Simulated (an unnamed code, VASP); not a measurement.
# Ge (Germanium): VASP beside the unnamed code

One calculation is typed for both programs; each brings its own data sets. How far apart do they land? The cell is taken from a series of runs on this material, whose earlier steps may have relaxed, scaled, displaced or heated it; both programs get it as it stands.

Main program and level: unnamed code; plane waves, with VASP 6.6.1 beside it; LDA.

**1. The structure**

The structure is cubic, space group Fd-3m (No. 227). The conventional cell has a = 5.621 Å, b = 5.621 Å, c = 5.621 Å, α = 90.00°, β = 90.00°, γ = 90.00°. Ge has 4 Ge at 2.43 Å nearest.

As a file:

```cif
data_structure
_symmetry_space_group_name_H-M 'Fd-3m:1'
_symmetry_Int_Tables_number 227
_cell_length_a 5.6214
_cell_length_b 5.6214
_cell_length_c 5.6214
_cell_angle_alpha 90.000
_cell_angle_beta 90.000
_cell_angle_gamma 90.000
_cell_volume 177.64
loop_
_atom_site_label
_atom_site_type_symbol
_atom_site_symmetry_multiplicity
_atom_site_Wyckoff_symbol
_atom_site_fract_x
_atom_site_fract_y
_atom_site_fract_z
_atom_site_occupancy
Ge1 Ge 8 a 0.50000 0.00000 0.50000 1
```

**2. VASP: zone-centre phonons, LDA**

Second derivatives magnify differences that forces hide, and they need a tight electronic threshold.

Lines of VASP's logs that name or quote its potential files are left out.

File INCAR:

```
SYSTEM = Ge
PREC = Accurate
ENCUT = 500
EDIFF = 1E-08
NELM = 120
ISMEAR = -1
SIGMA = 0.03
LREAL = .FALSE.
ALGO = Normal
GGA = CA
NELECT = 27.973354
NBANDS = 19
LORBIT = 11
LWAVE = .FALSE.
LCHARG = .FALSE.
ISIF = 2
IBRION = 8
LASPH = .TRUE.
GGA_COMPAT = .FALSE.
KPAR = 2
```

File POSCAR:

```
Ge
1.0
    0.0000000000      2.8107113432      2.8107113432
    2.8107113432      0.0000000000      2.8107113432
    2.8107113432      2.8107113432      0.0000000000
Ge
2
Direct
    0.5000000000      0.5000000000      0.5000000000
    0.7500000000      0.7500000000      0.7500000000
```

File KPOINTS:

```
Automatic mesh
0
Gamma
30 30 30
0 0 0
```

The projector-augmented-wave data sets are Ge_d (LDA family, release 64).

The run is started by

```sh
mpirun -np 2 vasp_std
```

Numbers of over 12 decimals in the logs are rounded to 6 here.

The program printed:

```text
[banner, memory and clock lines left out]
running    2 mpi-ranks, on    1 nodes
 distrk:  each k-point on    1 cores,    2 groups
 distr:  one band on    1 cores,    1 groups

 POSCAR found type information on POSCAR Ge
 POSCAR found :  1 types and       2 ions
 LDA part: xc-table for (Slater(with rela. corr.)+CA(PZ))
 , standard interpolation
 POSCAR, INCAR and KPOINTS ok, starting setup
 FFT: planning ... GRIDC
 FFT: planning ... GRID_SOFT
 FFT: planning ... GRID
 WAVECAR not read
 entering main loop
       N       E                     dE             d eps       ncg     rms          rms(c)
DAV:   1     0.173559370551E+03    0.17356E+03   -0.14527E+04 29754   0.373E+03
DAV:   2     0.124286621284E+02   -0.16113E+03   -0.15762E+03 28591   0.554E+02
DAV:   3    -0.998623135770E+01   -0.22415E+02   -0.22253E+02 31474   0.145E+02
DAV:   4    -0.106789132786E+02   -0.69268E+00   -0.69185E+00 32484   0.298E+01
DAV:   5    -0.106902726403E+02   -0.11359E-01   -0.11359E-01 31743   0.406E+00BRMIX: very serious problems
 the old and the new charge density differ
 old charge density:    28.00000 new   27.97336
BRMIX: very serious problems
 the old and the new charge density differ
 old charge density:    28.00000 new   27.97336
    0.334E+00
DAV:   6    -0.105767096585E+02    0.11356E+00   -0.38527E-02 31508   0.186E+00    0.191E+00
DAV:   7    -0.105177169262E+02    0.58993E-01   -0.83129E-02 29513   0.218E+00    0.138E-01
DAV:   8    -0.105183462422E+02   -0.62932E-03   -0.53354E-03 31812   0.854E-01    0.570E-02
DAV:   9    -0.105184091018E+02   -0.62860E-04   -0.82017E-05 31326   0.725E-02    0.117E-02
DAV:  10    -0.105184055205E+02    0.35813E-05   -0.71977E-06 38299   0.432E-02    0.473E-03
DAV:  11    -0.105184055947E+02   -0.74281E-07   -0.76018E-07 32215   0.118E-02    0.118E-03
DAV:  12    -0.105184055376E+02    0.57177E-07   -0.25316E-07 38279   0.586E-03    0.347E-04
DAV:  13    -0.105184055359E+02    0.16462E-08   -0.75984E-09 19932   0.967E-04
   1 F= -.10518406E+02 E0= -.10518194E+02  d E =-.423306E-03
 Linear response reoptimize wavefunctions to high precision
DAV:   1    -0.105184055360E+02   -0.12824E-09   -0.10335E-09 22902   0.345E-04
DAV:   2    -0.105184055361E+02   -0.19099E-10   -0.94317E-11 16112   0.112E-04
 Linear response DOF=           1
 Linear response progress:
  Degree of freedom:   1/  1
       N       E                     dE             d eps       ncg     rms          rms(c)
RMM:   1    -0.188082468916E+00   -0.18808E+00    0.84990E+00174473   0.471E+01
RMM:   2    -0.195645251746E+00   -0.75628E-02   -0.14161E-02226544   0.118E+00    0.779E-02
RMM:   3    -0.195742074789E+00   -0.96823E-04   -0.99634E-04241218   0.343E-01    0.447E-02
RMM:   4    -0.195728966187E+00    0.13109E-04   -0.63666E-05255260   0.875E-02    0.428E-03
RMM:   5    -0.195732782458E+00   -0.38163E-05   -0.39010E-06246295   0.211E-02    0.229E-03
RMM:   6    -0.195739850630E+00   -0.70682E-05   -0.28110E-07249912   0.556E-03    0.364E-04
RMM:   7    -0.195739778827E+00    0.71803E-07   -0.25300E-08257534   0.174E-03    0.155E-04
RMM:   8    -0.195739107492E+00    0.67134E-06   -0.11620E-08259286   0.648E-04    0.319E-05
RMM:   9    -0.195739065398E+00    0.42094E-07    0.12551E-09262412   0.268E-04    0.157E-05
RMM:  10    -0.195739179435E+00   -0.11404E-06    0.58288E-09263828   0.125E-04    0.424E-06
RMM:  11    -0.195739216377E+00   -0.36942E-07   -0.62252E-09271901   0.677E-05    0.171E-06
RMM:  12    -0.195739228695E+00   -0.12318E-07    0.20933E-09252858   0.417E-05    0.312E-07
RMM:  13    -0.195739230506E+00   -0.18115E-08   -0.33601E-09212046   0.297E-05    0.231E-07
 first order change of Fermi-energy   0.39008E-04
 force on displaced ion       1 direction 1 : -10.430   0.000   0.000
 Linear response finished
```

OUTCAR, selected parts (step 2):

```text
NELECT = 27.973354

 ion  position               nearest neighbor table
   1  0.500  0.500  0.500-   2 2.43   2 2.43   2 2.43   2 2.43
   2  0.750  0.750  0.750-   1 2.43   1 2.43   1 2.43   1 2.43

  LATTYP: Found a face centered cubic cell.
 ALAT       =     5.6214226864

 Subroutine GETGRP returns: Found 48 space group operations
 (whereof 24 operations were pure point group operations)

The static configuration has the point symmetry T_d .
 The point group associated with its full space group is O_h .

 Found    752 irreducible k-points:

   k-points           NKPTS =    752   k-points in BZ     NKDIM =    752   number of bands    NBANDS=     19

   dimension x,y,z NGX =    30 NGY =   30 NGZ =   30
   dimension x,y,z NGXF=    60 NGYF=   60 NGZF=   60

   ENCUT  =  500.0 eV  36.75 Ry    6.06 a.u.   7.25  7.25  7.25*2*pi/ulx,y,z

 k-points in reciprocal lattice and weights: Automatic mesh
   0.00000000  0.00000000  0.00000000       0.000
   0.03333333  0.00000000  0.00000000       0.000
   0.06666667  0.00000000  0.00000000       0.000
   0.10000000  0.00000000  0.00000000       0.000
   0.13333333  0.00000000  0.00000000       0.000
   0.16666667  0.00000000  0.00000000       0.000
   0.20000000  0.00000000  0.00000000       0.000
   0.23333333  0.00000000  0.00000000       0.000
   0.26666667  0.00000000  0.00000000       0.000
[...]
-0.26666667  0.46666667  0.23333333       0.001
  -0.26666667  0.50000000  0.23333333       0.000

 average (electrostatic) potential at core
       1 -75.2542       2 -75.2542

  Total       -0.2366764     -0.2366764     -0.2366764     -0.0000000      0.0000000     -0.0000000
  in kB       -8.5386017     -8.5386017     -8.5386017     -0.0000000      0.0000000     -0.0000000
  external PRESSURE =      -8.5386017 kB  Pullay stress =       0.0000000 kB

  energy-cutoff  :      500.00
  volume of cell :       44.41
      direct lattice vectors                 reciprocal lattice vectors
     0.000000000  2.810711343  2.810711343    -0.177890911  0.177890911  0.177890911
     2.810711343  0.000000000  2.810711343     0.177890911 -0.177890911  0.177890911
     2.810711343  2.810711343  0.000000000     0.177890911  0.177890911 -0.177890911

 POSITION                                       TOTAL-FORCE (eV/Angst)
 -----------------------------------------------------------------------------------
      2.81071      2.81071      2.81071        -0.000000     -0.000000     -0.000000
      4.21607      4.21607      4.21607         0.000000      0.000000      0.000000
 -----------------------------------------------------------------------------------
    total drift:                                0.000000     -0.000000     -0.000000

 Eigenvectors and eigenvalues of the dynamical matrix
 ----------------------------------------------------

   1 f  =    8.379378 THz    52.649183 2PiTHz  279.505953 cm-1    34.654306 meV
             X         Y         Z           dx          dy          dz
      2.810711  2.810711  2.810711     0.000000   -0.707107    0.000000
      4.216067  4.216067  4.216067     0.000000    0.707107    0.000000

   2 f  =    8.379378 THz    52.649183 2PiTHz  279.505953 cm-1    34.654306 meV
             X         Y         Z           dx          dy          dz
      2.810711  2.810711  2.810711    -0.707107    0.000000    0.000000
      4.216067  4.216067  4.216067     0.707107    0.000000    0.000000

   3 f  =    8.379378 THz    52.649183 2PiTHz  279.505953 cm-1    34.654306 meV
             X         Y         Z           dx          dy          dz
      2.810711  2.810711  2.810711     0.000000    0.000000   -0.707107
      4.216067  4.216067  4.216067     0.000000    0.000000    0.707107

   4 f  =    0.000000 THz     0.000000 2PiTHz    0.000000 cm-1     0.000000 meV
             X         Y         Z           dx          dy          dz
      2.810711  2.810711  2.810711     0.707107    0.000000    0.000000
      4.216067  4.216067  4.216067     0.707107    0.000000    0.000000

   5 f  =    0.000000 THz     0.000000 2PiTHz    0.000000 cm-1     0.000000 meV
             X         Y         Z           dx          dy          dz
      2.810711  2.810711  2.810711     0.000000    0.707107    0.000000
      4.216067  4.216067  4.216067     0.000000    0.707107    0.000000

   6 f  =    0.000000 THz     0.000000 2PiTHz    0.000000 cm-1     0.000000 meV
             X         Y         Z           dx          dy          dz
      2.810711  2.810711  2.810711     0.000000    0.000000    0.707107
      4.216067  4.216067  4.216067     0.000000    0.000000    0.707107

 ELASTIC MODULI CONTR FROM IONIC RELAXATION (kBar)
 Direction    XX          YY          ZZ          XY          YZ          ZX
 --------------------------------------------------------------------------------
 XX          -0.0000     -0.0000     -0.0000     -0.0000     -0.0000      0.0000
 YY          -0.0000     -0.0000     -0.0000     -0.0000     -0.0000      0.0000
 ZZ          -0.0000     -0.0000     -0.0000     -0.0000     -0.0000      0.0000
 XY          -0.0000     -0.0000     -0.0000   -254.0328     -0.0000      0.0000
 YZ          -0.0000     -0.0000     -0.0000     -0.0000   -254.0328      0.0000
 ZX           0.0000      0.0000      0.0000      0.0000      0.0000   -254.0328
 --------------------------------------------------------------------------------
```

The cell is charged against a uniform background.

**3. The unnamed code: zone-centre phonons, LDA**

The unnamed code runs on its PAW soft_1 files.

The same cell, functional (in two slightly different forms), mesh and smearing now go to the unnamed code, which takes its cutoff from its data sets.

File input.yaml:

```yaml
crystal:
  lattice:
    - [0.0, 2.8107113432, 2.8107113432]
    - [2.8107113432, 0.0, 2.8107113432]
    - [2.8107113432, 2.8107113432, 0.0]
  atoms:
    - { symbol: Ge, position: [0.5, 0.5, 0.5] }
    - { symbol: Ge, position: [0.75, 0.75, 0.75] }
total_charge: 0.026646
kpoints:
  mp_grid: { grid: [30, 30, 30] }
hamiltonian:
  xc: lda
  pseudopotentials: { kind: paw, paw: { folder: soft_1 }, xc_functional: pbe }
scf:
  occupations: { method: fermi_dirac, width: 0.03 }
output:
  eigenvalues: true
phonons:
  method: dfpt
```

The run is started by

```sh
dft run input.yaml --threads 4 --pin off --max-ram 16384MiB --backend cpu --events-out ev --progress --plain --runs-dir out
```

The program printed:

```text
zone centre: on kpoints.mp_grid the ground state, and the responses unless they are solved on pairs of k-points, stand on 1992 of the mesh's 27000 k-points, reduced under 8 symmetry operations, with k and −k counted as one. Each operation leaves every solved displacement unchanged or reverses it
Engine: dft, aarch64-unknown-linux-gnu
Pseudopotentials: kind: paw
Pseudopotential: Ge, paw, valence charge 14, recommended cutoff 420 eV (normal), soft_1/Ge.paw
Functional definition: SPW92
  exchange = slater_x
  correlation = pw_c
Crystal: 2 atoms, lattice volume = 44.410 Å³
Basis set: ecut = 420 eV, 893 PW (Γ), exchange–correlation on 64×64×64 points (8 copies of the dense FFT grid, shifted against one another)
Bands: 18, of which v1, the nominal top of the filled ones, is band 14 counted from 1 (13 counted from 0)
Symmetry: 48 space group operations
k-points: 1992 of 27000 (irreducible under 8 space group operations, time reversal used)
Non-local potential: Ge, projectors of the file, l = 0: 2, l = 1: 2, l = 2: 3, l = 3: 1
PAW form: soft (Blöchl's): semilocal exchange-correlation on the pseudo side does not see the compensation charge
PAW frozen core: Ge, regenerated for the run's functional, and the local potential with it (the file was generated under x = pbe(κ = 0.804, μ = 0.219515), c = pbe(β = 0.066725))
PAW one-centre angular grid: Ge, 590 points (default); XC on 64 Gauss nodes
Initial density: superposition of atomic densities (chi_scale 0.1, normalization cell)
Initial wavefunctions: pseudopotential atomic-orbital guess
Functional: x = slater, c = lda
SCF iter   1: F=—  HF=-8431.826440 eV  |F-HF|=—  |Δ(HF+E_count)|=         —  Δρ=3.59e-2  dr2=5.24e-1  ethr=3.10e-3  ⟨swp⟩=6.0  Hψ=167940  notcnv=0
preconditioner: auto → Kerker (q_TF=auto, 2.526 Å⁻¹)  [metal: Δε(μ)=0.036 eV  Ē_g=23.624 eV  σ=0.030 eV  W_gap=0.28  n_scr=14 (ndim 8)  ℏωp=29.5 eV  f_vac=0.000  D(μ)=0.15/eV (n_scr^D=0)]
SCF iter   2: F=—  HF=-8431.759146 eV  |F-HF|=—  |Δ(HF+E_count)|=   6.73e-2  Δρ=2.35e-2  dr2=2.65e-1  ethr=1.87e-3  ⟨swp⟩=1.3  Hψ=52294  notcnv=0
SCF iter   3: F=—  HF=-8431.676490 eV  |F-HF|=—  |Δ(HF+E_count)|=   8.27e-2  Δρ=4.21e-3  dr2=1.15e-2  ethr=9.47e-4  ⟨swp⟩=2.2  Hψ=51744  notcnv=0
SCF iter   4: F=—  HF=-8431.676690 eV  |F-HF|=—  |Δ(HF+E_count)|=   1.99e-4  Δρ=1.31e-3  dr2=1.32e-3  ethr=4.09e-5  ⟨swp⟩=3.0  Hψ=71719  notcnv=0
SCF iter   5: F=—  HF=-8431.676554 eV  |F-HF|=—  |Δ(HF+E_count)|=   1.36e-4  Δρ=6.26e-4  dr2=1.11e-4  ethr=4.73e-6  ⟨swp⟩=2.0  Hψ=71712  notcnv=0
SCF iter   6: F=—  HF=-8431.676484 eV  |F-HF|=—  |Δ(HF+E_count)|=   7.01e-5  Δρ=1.34e-4  dr2=4.96e-6  ethr=3.97e-7  ⟨swp⟩=2.0  Hψ=63084  notcnv=0
SCF iter   7: F=—  HF=-8431.676492 eV  |F-HF|=—  |Δ(HF+E_count)|=   7.82e-6  Δρ=3.40e-5  dr2=3.55e-7  ethr=1.77e-8  ⟨swp⟩=2.0  Hψ=62711  notcnv=0
SCF iter   8: F=—  HF=-8431.676492 eV  |F-HF|=—  |Δ(HF+E_count)|=   4.17e-7  Δρ=3.84e-6  dr2=4.66e-9  ethr=1.27e-9  ⟨swp⟩=2.0  Hψ=63189  notcnv=0
SCF iter   9: F=—  HF=-8431.676492 eV  |F-HF|=—  |Δ(HF+E_count)|=   1.01e-8  Δρ=7.11e-7  dr2=1.60e-10  ethr=1.67e-11  ⟨swp⟩=2.2  Hψ=46368  notcnv=0
SCF iter  10: F=-8431.676492 eV  HF=-8431.676492 eV  |F-HF|=5.46e-12  |Δ(HF+E_count)|=  2.98e-10  Δρ=8.78e-8  dr2=2.13e-12  ethr=1.00e-12  ⟨swp⟩=4.1  Hψ=164985  notcnv=0
SCF 1 converged in 10 iterations: F = -8431.676492 eV  dr2 = 2.13e-12
  greatest PAW one-centre occupation: 0.998 electrons in one spin orbital (limit 2), on the Ge atom at site 1 (counted from 0), in its partial waves of l = 2
DFPT response loops at Γ: preconditioner auto → Kerker (q_TF=auto, 2.526 Å⁻¹) (partly filled bands, converged f_vac=0.058); β = 1.00, the filter's whole step (`scf.mixing.beta` (0.50) is not read by the response loops under this deck's `scf.mixing.preconditioner`; to damp them name `kerker` or `kerker_dos`, under which they read `scf.mixing.beta`, and type it under 1.00, their step now; both keys bind the ground state too); Broyden in place of MSR1
SCF converged after 10 iterations
Free energy (F): -8431.676492 eV
Harris-Foulkes:  -8431.676492 eV  (|F-HF|=5.46e-12)
Internal energy: -8431.676068 eV  (E = F + TS)
E sigma→0 (E₀):  -8431.676280 eV
Entropy (-TS):   -0.000424 eV (-0.212 meV/atom)
Fermi energy:    8.187861 eV
--- Per-component energies (eV) ---
  E_band       = -305.559758
  E_kinetic    = 186.777411
  E_local      = -4483.200687  (includes V_loc(G=0)·N_el)
  E_nonlocal   = 441.976543
  E_hartree    = 2135.451896
  E_xc         = -142.917278
  E_vxc        = -131.369362  (∫ρ·V_xc dr)
  E_paw        = -3869.047400  (= ΣΔE_a)
  E_vpaw       = -590.647503  (= ΣTr[D̂ρ^β])
  E_aug_tail   = 0.000030  (compensation charges beyond the density's cutoff)
  E_ewald      = -2704.533236
  E_core_change = 3.816653  (= ΣΔE_core)
  E_smearing   = -0.000424  (= −TS)
  E_closure    = -0.000000  (closes the sum)
  E_deformation_potential = 0.383727  (in the stress; not in F)
  Σ components = -8431.676492   (vs F -8431.676492, Δ=0.00e0)
--- Band table (eV; the first three rows and the last of 1992) ---
  k-point 0: bands = [... 10 lower, -4.4778, 8.4694, 8.4812, 8.4812, 8.4812, 11.0253, 11.0253, 11.0253]
  k-point 1: bands = [... 10 lower, -4.4639, 7.8798, 8.4513, 8.4513, 8.9794, 11.0649, 11.0649, 11.0773]
  k-point 2: bands = [... 10 lower, -4.4225, 7.2389, 8.3675, 8.3675, 9.3248, 11.1761, 11.1761, 11.2624]
  k-point 1991: bands = [... 10 lower, -0.4286, -0.4286, 4.4892, 4.4892, 12.5520, 12.5520, 13.4201, 13.4201]
--- Phonons (Γ-DFPT): 1 representative perturbation + reference, on 1992 of 27000 k-points (Σ response iterations 3) ---
  k mesh reduced under 8 symmetry operations, with k and −k counted as one. Each operation leaves every solved displacement unchanged or reverses it
  ASR residual: 1.898e-5 → 0.000e0 eV/Å²; symmetrization residual: 2.025e-12 eV/Å²
  ASR residual per site (eV/Å²): 1.90e-5 1.90e-5
  Γ frequencies (cm⁻¹): 0.00 0.00 0.00 277.54 277.54 277.54
  non-analytic LO–TO correction: not included (Born effective charges unavailable; polar crystals: no LO–TO splitting at Γ)
```

Run time: 76 s. Hardware: 4 threads of Arm Neoverse V2, shared host; peak memory 4.5 GiB.

Reading the cycles: dr2 is the Hartree energy of the density residual (eV), the measure of convergence; HF is the Harris–Foulkes estimate of the energy, which meets the free energy F at convergence.

**4. Comparison**

Known differences besides the potentials themselves: the two LDA forms differ slightly; the cutoff is 420 eV in the unnamed code and 500 eV in VASP; VASP's log shows a relativistic correction to its local exchange, the unnamed code's none. Total energies have different zeros and are not compared.

The two programs side by side:

| quantity | unnamed code | VASP | difference |
| --- | --- | --- | --- |
| optical mode 1 to 3 (cm⁻¹) | 277.5 | 279.5 | -0.70 % |

Modes are paired by rising frequency, not by their patterns, so a pair may set unlike modes beside each other; they are those without the splitting of longitudinal modes. The cell carries a charge of +0.026646 e against a uniform background, so its pressure also hangs on how the neutralising background is counted, and in a defect's cell a gap may be the spacing between its levels.

**5. Results**

| Item | Value |
| --- | --- |
| r.m.s. difference of the optical zone-centre modes, each program's sorted by frequency (zone-centre phonons, LDA) | 2.0 cm⁻¹ |
| difference in optical mode 1 to 3 (zone-centre phonons, LDA) | -0.7 % |

What this shows: The r.m.s. difference of the optical zone-centre modes, each program's sorted by frequency is 2.0 cm⁻¹ (zone-centre phonons, LDA). Among the rows given in per cent, the largest difference of the zone-centre phonons, LDA pair is in optical mode 1 to 3, -0.7 %. Such differences can come from data sets, numerical settings and the points named under the comparisons, not from the functional's error against experiment.

[Lines on the potential files, build, host, timing and source positions are cut from VASP's logs without a mark.]

[Logs are printed without paths, hosts, clocks, repeated set-up lines and the standing remarks that a program may print on its own settings, such as how far it seeks lower states.]

[Hosts, paths, dates, database ids (printed as entryN), source tags and the programs' standing remarks are cut or masked in the printed files.]

[VASP runs that did not converge can be left out without a line of their own.]
